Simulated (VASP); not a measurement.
# Si (Cmcm) in VASP: further runs

Runs on Si. Level: PBE. Tasks: single point.

Everything below comes from runs of VASP 6.6.1. Logs are shortened: lines on timing, memory, paths and dates and some standing lists are left out, and cuts for length are marked.

**1. The cell of the first run**

Symmetry: Cmcm, No. 63, orthorhombic system. The conventional cell has a = 2.444 Å, b = 4.233 Å, c = 4.152 Å, α = 90.00°, β = 90.00°, γ = 90.00°. Si (site symmetry m2m) has 12 Si at 2.44 to 2.52 Å within 3.2 Å.

**2. Single point, PBE**

File INCAR:

```
SYSTEM = Si
  PREC = Accurate
  ENCUT = 520
  EDIFF = 1E-7
  ISMEAR = -1
  SIGMA = 0.15
  LREAL = .FALSE.
  LASPH = .TRUE.
  NELM = 60
  ALGO = Normal
  ISIF = 2
  LWAVE = .FALSE.
  LCHARG = .FALSE.
  GGA = PE
  NBANDS = 11
```

File KPOINTS:

```
Automatic mesh
0
G
  13 13 7
  0 0 0
```

File POSCAR:

```
Si
1.0
    2.4440000000      0.0000000000      0.0000000000
   -1.2220000000      2.1165660000      0.0000000000
    0.0000000000      0.0000000000      4.1520000000
Si
2
Direct
    0.3451449187      0.6902898374      0.2500000000
    0.6666666667      0.3333333333      0.7500000000
```

Potentials or basis: VASP PAW PBE potentials, release 64 (Si).

Started as:

```bash
$ cat potpaw_PBE.64/Si/POTCAR > POTCAR
$ mpirun -np 1 vasp_std > vasp.out
```

OUTCAR:

```text
SYSTEM = Si
   PREC = Accurate
   ENCUT = 520
   EDIFF = 1E-7
   ISMEAR = -1
   LREAL = .FALSE.
   LASPH = .TRUE.
   NELM = 60
   ISIF = 2
   GGA = PE

 ion  position               nearest neighbor table
   1  0.345  0.690  0.250-   2 2.48   2 2.48   2 2.52   2 2.52   2 2.52   2 2.52
   2  0.667  0.333  0.750-   1 2.48   1 2.48   1 2.52   1 2.52   1 2.52   1 2.52

  LATTYP: Found a hexagonal cell.
 ALAT       =     2.4440000000
 C/A-ratio  =     1.6988543372

  Lattice vectors:

 A1 = (   2.4440000000,   0.0000000000,   0.0000000000)
 A2 = (  -1.2220000000,   2.1165660000,   0.0000000000)
 A3 = (   0.0000000000,   0.0000000000,   4.1520000000)

Analysis of symmetry for initial positions (statically):
=====================================================================
 Subroutine PRICEL returns:
 Original cell was already a primitive cell.

 Routine SETGRP: Setting up the symmetry group for a
 hexagonal supercell.

 Subroutine GETGRP returns: Found  8 space group operations
 (whereof  2 operations were pure point group operations)
 out of a pool of 24 trial point group operations.

The static configuration has the point symmetry C_1h.
 The point group associated with its full space group is D_2h.

Analysis of symmetry for dynamics (positions and initial velocities):
=====================================================================
 Subroutine PRICEL returns:
 Original cell was already a primitive cell.

 Routine SETGRP: Setting up the symmetry group for a
 hexagonal supercell.

 Subroutine GETGRP returns: Found  8 space group operations
 (whereof  2 operations were pure point group operations)
 out of a pool of 24 trial point group operations.

The dynamic configuration has the point symmetry C_1h.
 The point group associated with its full space group is D_2h.

 Subroutine INISYM returns: Found  8 space group operations
 (whereof  2 operations are pure point group operations),
 and found     1 'primitive' translations

----------------------------------------------------------------------------------------

                                     Primitive cell

  volume of cell :      21.4778

  direct lattice vectors                    reciprocal lattice vectors
     2.444000000  0.000000000  0.000000000     0.409165303  0.236231707  0.000000000
    -1.222000000  2.116566000  0.000000000     0.000000000  0.472463415  0.000000000
     0.000000000  0.000000000  4.152000000     0.000000000  0.000000000  0.240847784

  length of vectors
     2.444000000  2.443999925  4.152000000     0.472463400  0.472463415  0.240847784

  position of ions in fractional coordinates (direct lattice)
     0.345144919  0.690289837  0.250000000
     0.666666667  0.333333333  0.750000000

  ion indices of the primitive-cell ions
   primitive index   ion index
                 1           1
                 2           2

----------------------------------------------------------------------------------------

 KPOINTS: Automatic mesh

Automatic generation of k-mesh.
 Grid dimensions read from file:
 generate k-points for:   13   13    7

 Generating k-lattice:

  Cartesian coordinates                     Fractional coordinates (reciprocal lattice)
     0.031474254  0.018171670  0.000000000     0.076923077  0.000000000  0.000000000
     0.000000000  0.036343340  0.000000000     0.000000000  0.076923077  0.000000000
     0.000000000  0.000000000  0.034406826     0.000000000  0.000000000  0.142857143

  Length of vectors
     0.036343338  0.036343340  0.034406826

  Shift w.r.t. Gamma in fractional coordinates (k-lattice)
     0.000000000  0.000000000  0.000000000

 Subroutine IBZKPT returns following result:
 ===========================================

 Found    196 irreducible k-points:

 Following reciprocal coordinates:
            Coordinates               Weight
  0.000000  0.000000  0.000000      1.000000
  0.076923  0.000000  0.000000      4.000000
  0.000000  0.076923  0.000000      2.000000
  0.153846  0.000000  0.000000      4.000000
  0.000000  0.153846  0.000000      2.000000
  0.230769  0.000000  0.000000      4.000000
[... 16 lines left out ...]
 -0.076923  0.384615  0.000000      4.000000
 -0.384615  0.307692  0.000000      4.000000
 [... further k-points ...]
   k-points           NKPTS =    196   k-points in BZ     NKDIM =    196   number of bands    NBANDS=     11
   number of dos      NEDOS =    301   number of ions     NIONS =      2
   total plane-waves  NPLWV =  10368
   dimension x,y,z NGX =    18 NGY =   18 NGZ =   32
   dimension x,y,z NGXF=    36 NGYF=   36 NGZF=   64
   ions per type =               2
   NGX,Y,Z   is equivalent  to a cutoff of  12.24, 12.24, 12.81 a.u.
   NGXF,Y,Z  is equivalent  to a cutoff of  24.49, 24.49, 25.63 a.u.
 SYSTEM =  Si
   PREC   = accura    normal or accurate (medium, high low for compatibility)
   ISTART =      0    job   : 0-new  1-cont  2-samecut
   ICHARG =      2    charge: 1-file 2-atom 10-const
   ISPIN  =      1    spin polarized calculation?
   LNONCOLLINEAR =      F non collinear calculations
   LSORBIT =      F    spin-orbit coupling
   LASPH  =      T    aspherical Exc in radial PAW
   ENCUT  =  520.0 eV  38.22 Ry    6.18 a.u.   4.54  4.54  7.72*2*pi/ulx,y,z
   NELM   =     60;   NELMIN=  2; NELMDL= -5     # of ELM steps
   EDIFF  = 0.1E-06   stopping-criterion for ELM
   LREAL  =      F    real-space projection
   EDIFFG = 0.1E-05   stopping-criterion for IOM
   NSW    =      0    number of steps for IOM
   IBRION =     -1    ionic relax: 0-MD 1-quasi-New 2-CG
   NFREE  =      0    steps in history (QN), initial steepest desc. (CG)
   ISIF   =      2    stress and relaxation
   ISYM   =      2    0-nonsym 1-usesym 2-fastsym
   POTIM  = 0.5000    time-step for ionic-motion
   TEBEG  =    0.0;   TEEND  =   0.0 temperature during run
   PSTRESS=    0.0 pullay stress
   NELECT =       8.0000    total number of electrons
   NUPDOWN=      -1.0000    fix difference up-down
   EMIN   =  10.00;   EMAX   =-10.00  energy-range for DOS
   EFERMI =   0.00;   METHOD = LEGACY
   ISMEAR =    -1;   SIGMA  =   0.15  broadening in eV -4-tet -1-fermi 0-gaus
   EFERMI_NEDOS =   21; number of points for ismear=-14 and -15
   IALGO  =     38    algorithm
   IMIX   =      4    mixing-type and parameters
     AMIX     =   0.40;   BMIX     =  1.00
     AMIX_MAG =   1.60;   BMIX_MAG =  1.00
  volume/ion in A,a.u.               =      10.74        72.47
  Fermi-wavevector in a.u.,A,eV,Ry     =   1.177899  2.225906 18.877348  1.387446
  Thomas-Fermi vector in A             =   2.314237
   LORBIT       =      0    0 simple, 1 ext, 2 COOP (PROOUT), +10 PAW based schemes
   GGA     = PE    functional components
   LHFCALC =     F    Hartree Fock is set to
   AEXX    =    0.0000 exact exchange contribution
   IVDW    =     0    specifies the selected vdW correction
   LEPSILON=     F    determine dielectric tensor
   LRPA    =     F    only Hartree local field effects (RPA)
 non-spin polarized calculation
  energy-cutoff  :      520.00
  volume of cell :       21.48
 maximum number of plane-waves:       598
   NGX =  9   NGY =  9   NGZ = 15

 number of electron       8.0000000 magnetization

 Free energy of the ion-electron system (eV)
  ---------------------------------------------------
  ext. energy  EPLUGINS =         0.00000000
  ---------------------------------------------------
  free energy    TOTEN  =        -9.00414244 eV

  energy without entropy =       -8.95231716  energy(sigma->0) =       -8.97822980

 E-fermi :  14.5542     XC(G=0): -12.4399

 val. band max:       14.5525409324   @ k =  -0.1538   0.4615   0.2857
 cond. band min:      14.5645056905   @ k =   0.2308   0.2308   0.4286
 fundamental gap:      0.0119647581
 Fermi energy:        14.5541613251

 k-point     1 :       0.0000    0.0000    0.0000
  band No.  band energies     occupation
      1      -2.9079      2.00000
      2       5.3092      2.00000
      3       5.3460      2.00000
      4      25.9527      0.00000
      5      26.0708      0.00000
      6      26.4169      0.00000
      7      26.4540      0.00000
      8      26.4746      0.00000
      9      28.5665      0.00000
     10      30.8016      0.00000
     11      31.8304      0.00000

 k-point     2 :       0.0769    0.0000    0.0000
  band No.  band energies     occupation
      1      -2.7161      2.00000
      2       5.4883      2.00000
      3       5.5311      2.00000
      4      22.8886      0.00000
      5      24.2954      0.00000
      6      25.7769      0.00000
      7      27.5488      0.00000
      8      28.4831      0.00000
      9      28.5690      0.00000
     10      29.9546      0.00000
     11      30.6187      0.00000

 k-point     3 :       0.0000    0.0769    0.0000
  band No.  band energies     occupation
      1      -2.7161      2.00000
      2       5.4884      2.00000
      3       5.5310      2.00000
      4      22.9529      0.00000
      5      24.3043      0.00000
      6      25.5913      0.00000
      7      27.7026      0.00000
      8      28.4759      0.00000
      9      28.5474      0.00000
     10      29.8768      0.00000
     11      30.6184      0.00000

 k-point     4 :       0.1538    0.0000    0.0000
  band No.  band energies     occupation
      1      -2.1422      2.00000
      2       6.0255      2.00000
      3       6.0821      2.00000
      4      19.1481      0.00000
      5      22.6916      0.00000
      6      24.3192      0.00000
      7      26.2192      0.00000
      8      26.6916      0.00000
      9      28.9136      0.00000
     10      29.1525      0.00000
     11      29.4183      0.00000

 k-point     5 :       0.0000    0.1538    0.0000
  band No.  band energies     occupation
      1      -2.1422      2.00000
      2       6.0260      2.00000
      3       6.0812      2.00000
      4      19.1921      0.00000
      5      22.6989      0.00000
      6      24.2668      0.00000
      7      26.1273      0.00000
      8      26.5899      0.00000
      9      29.0582      0.00000
     10      29.0726      0.00000
     11      29.4489      0.00000
[... 211 lines left out ...]
 k-point    21 :      -0.3077    0.2308    0.0000
  band No.  band energies     occupation
      1      -0.4328      2.00000
      2       7.6351      2.00000
      3       7.6785      2.00000
      4      14.0030      1.95054
      5      18.3119      0.00000
      6      21.6304      0.00000
      7      21.6430      0.00000
      8      25.3607      0.00000
      9      25.9944      0.00000
     10      26.4004      0.00000
     11      30.2968      0.00000

 k-point    22 :       0.3077    0.0769    0.0000
  band No.  band energies     occupation
      1       1.0713      2.00000
      2       8.8324      2.00000
      3       9.0623      2.00000
      4      11.0841      2.00000
      5      17.1496      0.00000
      6      18.4731      0.00000
      7      19.0948      0.00000
      8      24.8147      0.00000
      9      25.0015      0.00000
     10      25.5194      0.00000
     11      30.6645      0.00000

 k-point    23 :      -0.0769    0.3846    0.0000
  band No.  band energies     occupation
      1       1.0712      2.00000
      2       8.8031      2.00000
      3       9.0680      2.00000
      4      11.1455      2.00000
      5      17.1516      0.00000
      6      18.4256      0.00000
      7      19.0502      0.00000
      8      24.7272      0.00000
      9      25.0544      0.00000
     10      25.5594      0.00000
     11      30.7102      0.00000

 k-point    24 :      -0.3846    0.3077    0.0000
  band No.  band energies     occupation
      1       1.0713      2.00000
      2       8.8361      2.00000
      3       9.0603      2.00000
      4      11.0812      2.00000
      5      17.0968      0.00000
      6      18.4933      0.00000
      7      19.1411      0.00000
      8      24.6917      0.00000
      9      25.1955      0.00000
     10      25.4873      0.00000
     11      30.5510      0.00000

 [... further k-points ...]
[... 5 lines left out ...]
  --------------------------------------------------------------------------------------
  -------------------------------------------------------------------------------------
  Total        6.5627432      6.5831639      6.7027536      0.0000000     -0.0000000      0.0000000
  in kB      489.5596694    491.0829841    500.0039928      0.0000000     -0.0000000      0.0000000
  external PRESSURE =     493.5488821 kB  Pullay stress =       0.0000000 kB

 VOLUME and BASIS-vectors are now :
 -----------------------------------------------------------------------------
  energy-cutoff  :      520.00
  volume of cell :       21.48
      direct lattice vectors                 reciprocal lattice vectors
     2.444000000  0.000000000  0.000000000     0.409165303  0.236231707  0.000000000
    -1.222000000  2.116566000  0.000000000     0.000000000  0.472463415  0.000000000
     0.000000000  0.000000000  4.152000000     0.000000000  0.000000000  0.240847784

 POSITION                                       TOTAL-FORCE (eV/Angst)
 -----------------------------------------------------------------------------------
      0.00000      1.46104      1.03800        -0.000000     -0.048247      0.000000
      1.22200      0.70552      3.11400         0.000000      0.048247      0.000000
 -----------------------------------------------------------------------------------
    total drift:                                0.000000     -0.000000     -0.000000

  FREE ENERGIE OF THE ION-ELECTRON SYSTEM (eV)
  ---------------------------------------------------
  free  energy   TOTEN  =        -9.0041424447 eV

  energy  without entropy=       -8.9523171636  energy(sigma->0) =       -8.97822980
```

It took 26 s on 1 thread of Intel Xeon 6975P-C, shared host; peak memory 0.15 GiB.

What came out:

- Free energy: -9.0041 eV
- Pressure: 49.4 GPa
- Largest force: 0.048 eV/Å
- Band gap on the k mesh: zero (band 4 reaches 25.95 eV, above the bottom of band 5 at 11.39 eV)

Forces on the atoms (eV/Å):
```
Si   0.000 -0.048  0.000
Si   0.000  0.048  0.000
```

Stress tensor (GPa, compression positive):
```
48.96  0.00  0.00
 0.00 49.11  0.00
 0.00  0.00 50.00
```

[end of part 1 of 2]
